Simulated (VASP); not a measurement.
## CeNiC2: energy above the lowest point against volume scale, fitted and tested on a withheld row

System: CeNiC2, 1 Ce, 1 Ni and 2 C in the cell, space group Amm2. From the study “A VASP study of CeNiC2 (rev-vdW-DF2 + U): structure first, properties next”.

Method: rev-vdW-DF2, DFT+U (Ce f 7 eV, Ni d 3 eV), spin-polarised from a ferromagnetic start; plane waves and PAW (Ce, Ni, C) (VASP 6.6.1). Settings shared by all rows: PAW datasets (Ce, Ni, C), PAW release PBE 64, 7×7×7 k-mesh, ENCUT 520 eV, ISMEAR 0, SIGMA 0.05 eV, starting moments 1 1 0 0 μB. Spin-orbit coupling is left out, and with elements this heavy it would split and shift bands near the Fermi level. The k-sampling is coarse for a metal, so the Fermi level, moments, pressures and the shape of the cell carry errors. Only the typed magnetic starts were tried, so the magnetic ground state may differ and with it the other results. No search among competing phases was made, and a listed structure need not be the one stable at ambient conditions. All values are for a static lattice at zero temperature.

Results; the value marked ? is withheld:

| volume scale | energy above the lowest point (meV/atom) |
| --- | --- |
| 0.94 | 27.96 |
| 0.96 | 12.09 |
| 0.98 | 2.99 |
| 1 | 0.00 |
| 1.02 | ? |
| 1.04 | 10.06 |
| 1.06 | 22.09 |

What energy above the lowest point should the row at volume scale = 1.02 hold? Fit a suitable law to the other rows.

**Law.** Energy against volume follows the Birch–Murnaghan form, which is a polynomial in the Eulerian strain: third order, a cubic in t = (V/1)^(−2/3) − 1. In symbols, E = c0 + c1 t + c2 t² + c3 t³, with energy above the lowest point in meV/atom.

**Fit.** Least squares on 6 rows gives c0 = 0.0019654, c1 = 10.0058, c2 = 15501.5 and c3 = 605.234.

| volume scale | t | computed | fit | computed − fit |
| --- | --- | --- | --- | --- |
| 0.94 | 0.042113 | 27.96 | 27.960 | 0.000 |
| 0.96 | 0.027588 | 12.09 | 12.089 | 0.001 |
| 0.98 | 0.01356 | 2.99 | 2.989 | 0.001 |
| 1 | 0 | 0.00 | 0.002 | -0.002 |
| 1.04 | -0.025808 | 10.06 | 10.058 | 0.002 |
| 1.06 | -0.038101 | 22.09 | 22.091 | -0.001 |

The slope vanishes at t = -3.23e-4, so the minimum lies at V = 1 × (1 + t)^(−3/2) = 1.

Shape and fractional positions are held, so this modulus can lie above that of a cell free to relax.

**Prediction.** At volume scale = 1.02, t = -0.013115, so the law predicts 2.536 meV/atom. The computed value is 2.53 meV/atom, within one unit of its last digit of the prediction. The row lies between fitted rows, so this is an interpolation. The miss is of the size of the rounding of the printed values.

Measured cost of this study's runs, whether or not they are used above (VASP, SCF, rev-vdW-DF2+U, spin-polarised, CeNiC2, 4 atoms, k-mesh 7×7×7, cutoff 520 eV): 7 runs, 82 s to 2.4 min each, on 4 MPI ranks of Intel Xeon Platinum 8488C (Sapphire Rapids), shared host.

[Hosts, paths, dates, database ids (printed as entryN), source tags and the programs' standing remarks are cut or masked in the printed files.]

[A measured line is paired with the nearest computed mode of its activity, which favours agreement.]

[In band tables of VASP the shares of atoms and orbitals are scaled to a sum of 1 inside the atoms' spheres.]
